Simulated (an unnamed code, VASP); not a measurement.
## Cross-check of B26P27 (V_B) between VASP and the unnamed code

Wanted: the spread between two codes on one cell, functional and k mesh. Of the first pair: The structure shown is the start of the unnamed-code relaxation below; VASP solves that cell, so the two are compared at the walk's first step.

Calculated with the unnamed code; plane waves, with VASP 6.6.1 beside it; r2SCAN.

**1. The starting structure**

The cell holds 53 atoms: 26 B and 27 P. Its edges and angles: a = 9.912 Å, b = 9.912 Å, c = 9.912 Å, α = 60.0°, β = 60.0°, γ = 60.0°. It derives from BP (BP (F-43m)). Nearest the centre at fractional (0.667, 0.333, 0.667): P46 at 2.00 Å, P40 at 2.02 Å, P38 at 2.07 Å, P37 at 2.07 Å, B25 at 3.27 Å, B26 at 3.27 Å, B15 at 3.27 Å, B18 at 3.29 Å. The cell carries charge +1.

Coordinates:

```cif
data_structure
_symmetry_space_group_name_H-M 'P 1'
_symmetry_Int_Tables_number 1
_cell_length_a 9.9118
_cell_length_b 9.9118
_cell_length_c 9.9118
_cell_angle_alpha 60.000
_cell_angle_beta 60.000
_cell_angle_gamma 60.000
_cell_volume 688.56
loop_
_atom_site_label
_atom_site_type_symbol
_atom_site_fract_x
_atom_site_fract_y
_atom_site_fract_z
_atom_site_occupancy
B1 B 0.99501 0.00494 0.00092 1
B2 B 0.00139 0.99719 0.33852 1
B3 B 0.00373 0.00156 0.66082 1
B4 B 0.99432 0.33579 0.99968 1
B5 B 0.99673 0.33911 0.33345 1
B6 B 0.99575 0.33849 0.66792 1
B7 B 0.99919 0.66562 0.00580 1
B8 B 0.00088 0.67199 0.32910 1
B9 B 0.00093 0.66090 0.66750 1
B10 B 0.32932 0.99979 0.00570 1
B11 B 0.33255 0.99452 0.33700 1
B12 B 0.32755 0.00345 0.66664 1
B13 B 0.32993 0.33123 0.99961 1
B14 B 0.33510 0.33818 0.33116 1
B15 B 0.33488 0.33182 0.67146 1
B16 B 0.33690 0.66364 0.00353 1
B17 B 0.32946 0.67208 0.33092 1
B18 B 0.33812 0.66804 0.66547 1
B19 B 0.66947 0.00147 0.00185 1
B20 B 0.67104 0.99590 0.33593 1
B21 B 0.67033 0.99725 0.66237 1
B22 B 0.66890 0.32727 0.00095 1
B23 B 0.66114 0.33262 0.33689 1
B24 B 0.66635 0.66295 0.00581 1
B25 B 0.66424 0.66531 0.33947 1
B26 B 0.66545 0.66166 0.67136 1
P27 P 0.24585 0.25330 0.24707 1
P28 P 0.24736 0.24943 0.58056 1
P29 P 0.24862 0.25535 0.91718 1
P30 P 0.24488 0.58293 0.25492 1
P31 P 0.25555 0.58401 0.58052 1
P32 P 0.24817 0.58951 0.91440 1
P33 P 0.24971 0.91525 0.24599 1
P34 P 0.25170 0.91539 0.57831 1
P35 P 0.24913 0.92255 0.91540 1
P36 P 0.58728 0.25311 0.24588 1
P37 P 0.58129 0.24715 0.58213 1
P38 P 0.57987 0.25117 0.92199 1
P39 P 0.58354 0.58117 0.24627 1
P40 P 0.58810 0.58321 0.57807 1
P41 P 0.58835 0.57928 0.91409 1
P42 P 0.58147 0.91287 0.25574 1
P43 P 0.57809 0.91538 0.58608 1
P44 P 0.58192 0.91170 0.91844 1
P45 P 0.91258 0.24994 0.25565 1
P46 P 0.91344 0.25553 0.58408 1
P47 P 0.91177 0.25335 0.92013 1
P48 P 0.92193 0.58348 0.24522 1
P49 P 0.91282 0.58917 0.58243 1
P50 P 0.92162 0.58073 0.91259 1
P51 P 0.91059 0.91839 0.25129 1
P52 P 0.92107 0.91898 0.57863 1
P53 P 0.91386 0.91279 0.92170 1
```

**2. The unnamed code: relaxation, r2SCAN**

The unnamed code runs on its PAW soft_1 files.

The two programs are compared at the cell with which this relaxation starts, whose forces are those of its first step.

input.yaml reads:

```yaml
crystal:
  lattice:
    - [0.0, 2.33623097, 2.33623097]
    - [2.33623097, 0.0, 2.33623097]
    - [2.33623097, 2.33623097, 0.0]
  atoms:
    - { symbol: B, position: [0.0, 0.0, 0.0] }
    - { symbol: P, position: [0.75, 0.75, 0.75] }
  supercell: [3, 3, 3]
  defects: [{ vacancy: 46 }]
total_charge: 1
basis:
  ecutwfc: 500
  xc_grid: 2
hamiltonian:
  xc: r2scan
  pseudopotentials: { kind: paw, paw: { folder: soft_1 } }
kpoints:
  mp_grid: { grid: [2, 2, 2], shift: [0.5, 0.5, 0.5] }
magnetization:
  spin_polarized: true
  initial_magnetization: 2
  spin_locking: { lock_magnetization: hard }
scf:
  occupations: { method: fixed }
  max_iter: 80
output:
  forces: true
  charged_corrections: { epsilon: 9.31, static_epsilon: 9.42 }
relax:
  f_tol: 0.02
  max_steps: 80
  random_displacement: { amplitude: 0.05, seed: 1537 }
checkpoint:
  write: "../qp1_M2.relax.run"
  compress: false
  write_wavefunctions: true
  write_every: 100000
```

Command:

```console
dft run input.yaml --threads 8 --pin off --max-ram 15073MiB --backend cpu --events-out ev --progress --plain --runs-dir out
```

Numbers of over 12 decimals in the logs are rounded to 6 here.

What it wrote:

```text
Warning: This run holds its total moment fixed (magnetization.spin_locking.lock_magnetization: hard) and mixes its density by anderson or broyden (scf.mixing.algorithm, typed or taken by auto). Slabs with a fixed moment have converged under broyden above another state at the same moment, at the default mixing steps and at smaller ones, and under scf.lower_state_search: standard, light or off a state that such a mixer [...]
Engine: dft, x86_64-unknown-linux-gnu
Pseudopotentials: kind: paw
Pseudopotential: B, paw, valence charge 3, recommended cutoff 500 eV (meta_gga), soft_1/B.paw
Pseudopotential: P, paw, valence charge 5, recommended cutoff 500 eV (meta_gga), soft_1/P.paw
Functional definition: r2SCAN
  parameter k0 = 0.174
  parameter k1 = 0.065
  parameter a1 = 4.9479
  exchange = r2scan_x(k0 = k0, k1 = k1, a1 = a1)
  correlation = r2scan_c
Crystal: 53 atoms, lattice volume = 688.559 Å³
Basis set: ecut = 500 eV, 17477 PW (Γ), exchange–correlation on 150×150×150 points (8 copies of the dense FFT grid, shifted against one another)
Bands: 160, of which v1, the nominal top of the filled ones, is band 106 counted from 1 (105 counted from 0)
Symmetry: 1 space group operations
k-points: 4 of 8 (time reversal used)
Non-local potential: B, projectors of the file, l = 0: 2, l = 1: 2, l = 2: 1
Non-local potential: P, projectors of the file, l = 0: 2, l = 1: 2, l = 2: 1
PAW form: soft (Blöchl's): semilocal exchange-correlation on the pseudo side does not see the compensation charge
PAW frozen core: B, regenerated for the run's functional (the file was generated under x = pbe(κ = 0.804, μ = 0.219515), c = pbe(β = 0.066725))
PAW frozen core: P, regenerated for the run's functional (the file was generated under x = pbe(κ = 0.804, μ = 0.219515), c = pbe(β = 0.066725))
PAW one-centre angular grid: B, 302 points (default); XC on 223 of its mesh's 2233 points in the sphere
PAW one-centre angular grid: P, 302 points (default); XC on 160 Gauss nodes
Initial density: superposition of atomic densities (chi_scale 0.1, normalization cell)
Starting moments: Σ|m| = 2 μB on 53 of 53 sites
Initial wavefunctions: pseudopotential atomic-orbital guess
Functional: x = r2scan, c = r2scan; τ floored in thin density (d = 2e-4 eV/Å³)
SCF iter   1: F=—  HF=-24601.334242 eV  |F-HF|=—  |Δ(HF+E_count)|=         —  Δρ=3.72e-2 (↑3.60e-2 ↓3.72e-2)  dr2=4.11e1  dr2_τ=1.05e0  dr2_m=1.24e-1  M=2.000 μB ∫|m|=2.006 μB  β_m=1.20  ethr=3.10e-3  ⟨swp⟩=5.0  Hψ=4749  notcnv=0  defer=402
preconditioner: auto → Resta (q_TF=auto, 2.242 Å⁻¹)  ε∞=4.5  [insulator: Δε(μ)=0.076 eV  Ē_g=11.025 eV  n_scr=136 (ndim 8)  ℏωp=20.6 eV  f_vac=0.000  ε∞_Penn≈4.5]
spin=Collinear: Resta preconditioning applied to the charge; magnetization (m = ρ↑ − ρ↓) channel mixes plain (no charge-response kernel on spin).
SCF iter   2: F=—  HF=-24596.188723 eV  |F-HF|=—  |Δ(HF+E_count)|=    5.15e0  Δρ=2.52e-2 (↑2.50e-2 ↓2.52e-2)  dr2=1.79e1  dr2_τ=3.52e-2  dr2_m=2.79e-3  M=2.000 μB ∫|m|=2.106 μB  β_m=1.20  ethr=3.10e-3  ⟨swp⟩=2.6  Hψ=1992  notcnv=0  defer=412  κ⁻¹=1.0e0(r=1)
SCF iter   3: F=—  HF=-24593.975369 eV  |F-HF|=—  |Δ(HF+E_count)|=    2.21e0  Δρ=9.50e-3 (↑9.49e-3 ↓9.50e-3)  dr2=2.34e0  dr2_τ=7.81e-3  dr2_m=2.42e-3  M=2.000 μB ∫|m|=2.221 μB  β_m=1.20  ethr=3.10e-3  ⟨swp⟩=2.5  Hψ=1896  notcnv=0  defer=410  κ⁻¹=5.9e-2(r=2)
SCF iter   4: F=—  HF=-24593.945099 eV  |F-HF|=—  |Δ(HF+E_count)|=   3.03e-2  Δρ=5.19e-3 (↑5.13e-3 ↓5.19e-3)  dr2=8.03e-1  dr2_τ=2.14e-3  dr2_m=3.06e-4  M=2.000 μB ∫|m|=2.200 μB  β_m=1.20  ethr=1.10e-3  ⟨swp⟩=2.0  Hψ=920  notcnv=0  defer=414  κ⁻¹=1.3e-2(r=3)
SCF iter   5: F=—  HF=-24593.939591 eV  |F-HF|=—  |Δ(HF+E_count)|=   5.51e-3  Δρ=1.23e-3 (↑1.23e-3 ↓1.23e-3)  dr2=6.75e-2  dr2_τ=3.45e-4  dr2_m=5.39e-4  M=2.000 μB ∫|m|=2.155 μB  β_m=1.20  ethr=3.79e-4  ⟨swp⟩=3.4  Hψ=1872  notcnv=0  defer=416  κ⁻¹=4.0e-4(r=4)
SCF iter   6: F=—  HF=-24593.939512 eV  |F-HF|=—  |Δ(HF+E_count)|=   7.82e-5  Δρ=8.23e-4 (↑8.23e-4 ↓8.03e-4)  dr2=1.83e-2  dr2_τ=8.91e-5  dr2_m=7.06e-5  M=2.000 μB ∫|m|=2.176 μB  β_m=1.20  ethr=3.19e-5  ⟨swp⟩=3.5  Hψ=1548  notcnv=0  defer=416  κ⁻¹=3.6e-4(r=5)
SCF iter   7: F=—  HF=-24593.943436 eV  |F-HF|=—  |Δ(HF+E_count)|=   3.92e-3  Δρ=3.93e-4 (↑3.85e-4 ↓3.93e-4)  dr2=2.35e-3  dr2_τ=4.83e-5  dr2_m=1.26e-5  M=2.000 μB ∫|m|=2.177 μB  β_m=1.20  ethr=8.61e-6  ⟨swp⟩=3.0  Hψ=1820  notcnv=0  defer=416  κ⁻¹=4.6e-5(r=6)
[...]
k-point 2 ↑: bands = [... 102 lower, 6.6126, 6.6534, 7.0603, 7.2137, 7.9084, 8.0934, 9.8311, 10.5200, ... 50 higher]
  k-point 3 ↓: bands = [... 102 lower, 6.6595, 6.8825, 7.1345, 7.7245, 8.6799, 8.8169, 9.8808, 10.5460, ... 50 higher]
--- Relaxed structure (9 steps of the walk, 8 accepted, 0 SCFs on fresh bases) ---
  F+E_penalty+E_count = -24595.33771510 eV   max|allowed force component| = 5.705e-3 eV/Å
  atoms:
    - { symbol: B, position: [-0.000596709, 0.000231539, 0.000455161] }
    - { symbol: P, position: [0.250054, 0.249872, 0.251019] }
    - { symbol: B, position: [-0.000628367, 0.000224385, 0.333741] }
    - { symbol: P, position: [0.250093, 0.250108, 0.583320] }
    - { symbol: B, position: [-0.00213367, -0.000695077, 0.668123] }
    - { symbol: P, position: [0.249384, 0.249657, 0.916998] }
    - { symbol: B, position: [-0.000600454, 0.333565, 0.000434138] }
    - { symbol: P, position: [0.249195, 0.583919, 0.250239] }
    - { symbol: B, position: [-0.00143795, 0.334180, 0.332887] }
    - { symbol: P, position: [0.249349, 0.583385, 0.583152] }
    - { symbol: B, position: [-0.000777931, 0.333860, 0.667532] }
    - { symbol: P, position: [0.249095, 0.583868, 0.917550] }
    - { symbol: B, position: [-0.000710425, 0.666859, 0.000349166] }
    - { symbol: P, position: [0.249096, 0.916632, 0.250153] }
    - { symbol: B, position: [-0.00057782, 0.666904, 0.333747] }
    - { symbol: P, position: [0.250296, 0.918391, 0.582621] }
    - { symbol: B, position: [-0.000637556, 0.666914, 0.667172] }
    - { symbol: P, position: [0.249159, 0.916689, 0.917497] }
    - { symbol: B, position: [0.332692, 0.000218608, 0.000419442] }
    - { symbol: P, position: [0.582304, 0.250141, 0.251066] }
    - { symbol: B, position: [0.332447, 0.000118155, 0.333470] }
    - { symbol: P, position: [0.577457, 0.245364, 0.578457] }
    - { symbol: B, position: [0.332588, 0.000236223, 0.667412] }
    - { symbol: P, position: [0.576191, 0.244318, 0.936380] }
    - { symbol: B, position: [0.331815, 0.334168, -0.000345415] }
    - { symbol: P, position: [0.582094, 0.583393, 0.250405] }
    - { symbol: B, position: [0.332681, 0.333692, 0.333721] }
    - { symbol: P, position: [0.576277, 0.603378, 0.577321] }
    - { symbol: B, position: [0.331850, 0.333550, 0.667243] }
    - { symbol: P, position: [0.581933, 0.583912, 0.917494] }
    - { symbol: B, position: [0.332702, 0.666896, 0.000475237] }
    - { symbol: P, position: [0.581637, 0.918387, 0.251245] }
    - { symbol: B, position: [0.332720, 0.666827, 0.333763] }
    - { symbol: P, position: [0.582043, 0.918359, 0.583070] }
    - { symbol: B, position: [0.332412, 0.664620, 0.668236] }
    - { symbol: P, position: [0.582129, 0.916915, 0.917012] }
    - { symbol: B, position: [0.667035, -0.000719061, -0.000983548] }
    - { symbol: P, position: [0.915941, 0.249660, 0.250423] }
    - { symbol: B, position: [0.666340, 0.000244939, 0.333628] }
    - { symbol: P, position: [0.935548, 0.244241, 0.577153] }
    - { symbol: B, position: [0.666406, -0.000827154, 0.667460] }
    - { symbol: P, position: [0.916299, 0.249533, 0.917362] }
    - { symbol: B, position: [0.666443, 0.333853, 0.000337451] }
    - { symbol: P, position: [0.916485, 0.583881, 0.250149] }
    - { symbol: B, position: [0.666165, 0.333550, 0.332890] }
    - { symbol: P, position: [0.916435, 0.583920, 0.582986] }
    - { symbol: P, position: [0.915950, 0.583451, 0.917022] }
    - { symbol: B, position: [0.666107, 0.666924, 0.000417763] }
    - { symbol: P, position: [0.916442, 0.916708, 0.250208] }
    - { symbol: B, position: [0.667145, 0.664679, 0.333473] }
    - { symbol: P, position: [0.915962, 0.916907, 0.583172628343] }
    - { symbol: B, position: [0.666611, 0.666041, 0.667684] }
    - { symbol: P, position: [0.916312, 0.916774, 0.917375] }
```

The job ended after 2.8 min (8 threads of Intel Xeon Platinum 8375C at 2.90GHz (Ice Lake), shared host; peak memory 5.8 GiB).

**3. VASP: single point, r2SCAN, start cell, pair 1**

The same cell, functional and mesh now go to VASP, with its own data sets.

Lines of VASP's logs that name or quote its potential files are left out.

INCAR reads:

```
SYSTEM = B26P27
PREC = Accurate
ENCUT = 460
EDIFF = 1E-06
NELM = 200
ISMEAR = 0
SIGMA = 0.01
LREAL = Auto
ALGO = Normal
METAGGA = R2SCAN
LASPH = .TRUE.
NELECT = 212
NBANDS = 143
ISPIN = 2
MAGMOM = -0 -0 -0 -0 0.01 0.02 0 -0 -0 -0 -0 -0 0.01 -0 0.01 -0 -0 0 -0 -0 0.01 0.02 0.01 -0 0 0.02 0.02 0.03 0 0 0 0 0 0.02 0 0.03 0.21 0.14 0 0.08 0 0.02 0.03 0 0 0.13 0 0 0 0 0 0 0
LORBIT = 11
LWAVE = .FALSE.
LCHARG = .FALSE.
ISIF = 2
ISYM = 0
NUPDOWN = 2
GGA_COMPAT = .FALSE.
LMIXTAU = .TRUE.
```

POSCAR reads:

```
B26P27
1.0
    0.0000000000      7.0086929125      7.0086929125
    7.0086929125      0.0000000000      7.0086929125
    7.0086929125      7.0086929125      0.0000000000
B P
26 27
Direct
    0.9950132642      0.0049410782      0.0009200717
    0.0013862071      0.9971878494      0.3385211094
    0.0037325077      0.0015617748      0.6608173675
    0.9943214804      0.3357927119      0.9996836785
    0.9967312735      0.3391062399      0.3334499784
    0.9957482800      0.3384920740      0.6679151246
    0.9991886504      0.6656214730      0.0057975860
    0.0008787659      0.6719890654      0.3290998805
    0.0009329129      0.6608954848      0.6675027082
    0.3293175388      0.9997944695      0.0057034172
    0.3325500245      0.9945153825      0.3369950759
    0.3275508042      0.0034495733      0.6666424194
    0.3299320614      0.3312333026      0.9996055613
    0.3350952923      0.3381753245      0.3311580389
    0.3348802736      0.3318183617      0.6714571545
    0.3368996943      0.6636350826      0.0035301161
    0.3294639998      0.6720808086      0.3309153403
    0.3381221049      0.6680376867      0.6654721584
    0.6694656277      0.0014671780      0.0018548394
    0.6710371047      0.9959002341      0.3359319675
    0.6703306249      0.9972493445      0.6623703675
    0.6689028980      0.3272727210      0.0009508192
    0.6611409656      0.3326179402      0.3368860684
    0.6663532071      0.6629495768      0.0058136375
    0.6642382621      0.6653117861      0.3394678622
    0.6654467614      0.6616611768      0.6713562798
    0.2458530459      0.2532959458      0.2470735302
    0.2473586761      0.2494258233      0.5805583225
    0.2486171133      0.2553496097      0.9171828585
    0.2448827508      0.5829308048      0.2549175748
    0.2555515732      0.5840141024      0.5805248640
    0.2481712384      0.5895057825      0.9144025969
    0.2497104698      0.9152525414      0.2459856669
    0.2516985723      0.9153870886      0.5783132534
    0.2491263381      0.9225457701      0.9153967908
    0.5872791191      0.2531143855      0.2458775155
    0.5812906274      0.2471532883      0.5821267319
    0.5798689643      0.2511714412      0.9219899603
    0.5835426878      0.5811744859      0.2462689579
    0.5881016691      0.5832058917      0.5780657036
    0.5883527858      0.5792780552      0.9140882730
    0.5814664091      0.9128650063      0.2557403388
    0.5780945963      0.9153820235      0.5860842459
    0.5819224855      0.9117049470      0.9184424372
    0.9125772209      0.2499402559      0.2556494517
    0.9134372243      0.2555305279      0.5840842296
    0.9117680115      0.2533483807      0.9201329093
    0.9219261823      0.5834839036      0.2452243980
    0.9128150684      0.5891704133      0.5824330658
    0.9216193491      0.5807303945      0.9125909895
    0.9105932561      0.9183885755      0.2512884388
    0.9210685331      0.9189782718      0.5786277913
    0.9138641227      0.9127924536      0.9216993926
```

KPOINTS reads:

```
Points of the shifted mesh
8
Reciprocal
 0.2500000000  0.2500000000  0.2500000000 1
 0.2500000000  0.2500000000  0.7500000000 1
 0.2500000000  0.7500000000  0.2500000000 1
 0.2500000000  0.7500000000  0.7500000000 1
 0.7500000000  0.2500000000  0.2500000000 1
 0.7500000000  0.2500000000  0.7500000000 1
 0.7500000000  0.7500000000  0.2500000000 1
 0.7500000000  0.7500000000  0.7500000000 1
```

PAW data sets: B and P (PBE family, release 64).

Command:

```console
export OMP_NUM_THREADS=3
mpirun -np 1 vasp_std
```

What it wrote:

```text
[banner, memory and clock lines left out]
running    1 mpi-ranks, on    1 nodes
[...]
Offloading initialized ...    1 GPUs detected
[...]
|                                                                             |
|               ----> ADVICE to this user running VASP <----                  |
|                                                                             |
|     You enforced a specific xc type in the INCAR file but a different       |
|     [... a line on the potential file left out ...]
|     I HOPE YOU KNOW WHAT YOU ARE DOING!                                     |
|                                                                             |

 LDA part: xc-table for (None), standard interpolation
 POSCAR, INCAR and KPOINTS ok, starting setup
[...]
entering main loop
       N       E                     dE             d eps       ncg     rms          rms(c)
DAV:   1     0.495624797293E+03    0.49562E+03   -0.87835E+04  4576   0.122E+03
DAV:   2    -0.439344183178E+03   -0.93497E+03   -0.88514E+03  5544   0.215E+02
DAV:   3    -0.502862488809E+03   -0.63518E+02   -0.62330E+02  5656   0.530E+01
DAV:   4    -0.504414582278E+03   -0.15521E+01   -0.15407E+01  5792   0.880E+00
DAV:   5    -0.504455404300E+03   -0.40822E-01   -0.40709E-01  5632   0.133E+00BRMIX: very serious problems
 the old and the new charge density differ
 old charge density:   213.00000 new  212.00000
    0.359E+01
DAV:   6    -0.458745458934E+03    0.45710E+02   -0.23401E+01  5336   0.100E+01    0.216E+01
DAV:   7    -0.458288719579E+03    0.45674E+00   -0.61737E+00  5720   0.494E+00    0.574E+00
DAV:   8    -0.458227487453E+03    0.61232E-01   -0.64121E-01  5624   0.205E+00    0.272E+00
DAV:   9    -0.458246031246E+03   -0.18544E-01   -0.14858E-01  5448   0.886E-01    0.119E+00
[...]
DAV:  14    -0.458252867119E+03   -0.44190E-05   -0.33443E-05  5504   0.149E-02    0.402E-02
DAV:  15    -0.458252869691E+03   -0.25712E-05   -0.19595E-05  5744   0.102E-02    0.143E-02
DAV:  16    -0.458252869614E+03    0.76666E-07   -0.30802E-06  4216   0.400E-03
   1 F= -.45825287E+03 E0= -.45825287E+03  d E =-.137919E-12  mag=     2.0000
```

Parts of OUTCAR (step 3):

```text
  FREE ENERGIE OF THE ION-ELECTRON SYSTEM (eV)
  ---------------------------------------------------
  free  energy   TOTEN  =      -458.2528696140 eV

  energy  without entropy=     -458.2528696140  energy(sigma->0) =     -458.25286961

 magnetization (x)
# of ion       s       p       d       tot
------------------------------------------
    1        0.000   0.006   0.000   0.006
    2        0.000   0.006   0.000   0.006
    3       -0.000  -0.003   0.000  -0.003
    4        0.000   0.004   0.000   0.004
    5        0.003   0.012   0.000   0.016
    6        0.004   0.021   0.000   0.025
    7        0.000   0.002   0.000   0.002
    8        0.000   0.005   0.000   0.005
    9        0.000   0.005   0.000   0.005
   10        0.000   0.007   0.000   0.007
   11       -0.000   0.000   0.000   0.000
   12       -0.000   0.000   0.000  -0.000
   13        0.003   0.012   0.000   0.014
[...]
--------------------------------------------------
tot          0.153   0.985   0.000   1.138

[... 1 further part left out ...]
```

The run ends at a pressure of -14.98 GPa, with forces up to 1.5 eV/Å.

**4. Side by side**

Known differences besides the potentials themselves: VASP starts from the moments at which the unnamed code ended; VASP keeps PBE cores, the unnamed code makes them for the functional; fixed occupations in the unnamed code, narrow Gaussian smearing in VASP; the cutoff is 500 eV in the unnamed code and 460 eV in VASP (PREC = Accurate, projectors in real space). Total energies have different zeros and are not compared.

Forces on 10 of the 53 atoms, those with the largest forces and the largest differences (eV/Å; atoms numbered as in POSCAR):

```csv
atom,"unnamed code x, y, z","VASP x, y, z"
B4,"0.201, 0.843, 0.202","0.178, 0.820, 0.056"
B10,"-0.555, -0.542, 0.921","-0.565, -0.583, 0.778"
B20,"0.579, -0.937, -0.697","0.555, -0.937, -0.712"
B24,"-0.945, -0.526, 0.627","-0.918, -0.570, 0.479"
B25,"-1.391, -0.276, 0.332","-1.409, -0.326, 0.359"
P29,"-0.708, -0.116, -1.118","-0.683, -0.103, -0.990"
P36,"0.069, 0.144, -1.314","0.109, 0.150, -1.303"
P40,"1.218, 0.001, 0.134","1.267, 0.033, -0.003"
P48,"1.131, 0.033, -0.665","1.145, 0.067, -0.688"
P51,"-0.319, 0.807, 0.999","-0.285, 0.813, 1.054"
```

The forces differ by 55 meV/Å r.m.s., which is 9.5 % of the r.m.s. force of 0.573 eV/Å (both taken over all components). Moments aren't recorded for both runs of this pair, so they may hold unlike magnetic states. The cell carries a charge of +1 e against a uniform background, so its pressure also hangs on how the neutralising background is counted, and in a defect's cell a gap may be the spacing between its levels.

**5. The unnamed code: relaxation, r2SCAN**

This run makes the geometry at which the two programs are then compared.

The structure compared here is the end of the unnamed-code relaxation.

This is the run of step 2 again, met here at its other cell.

(Continued in part 2 of 2.)

[Lines on the potential files, build, host, timing and source positions are cut from VASP's logs without a mark.]

[Logs are printed without paths, hosts, clocks, repeated set-up lines and the standing remarks that a program may print on its own settings, such as how far it seeks lower states.]

[Hosts, paths, dates, database ids (printed as entryN), source tags and the programs' standing remarks are cut or masked in the printed files.]

[VASP runs that did not converge can be left out without a line of their own.]
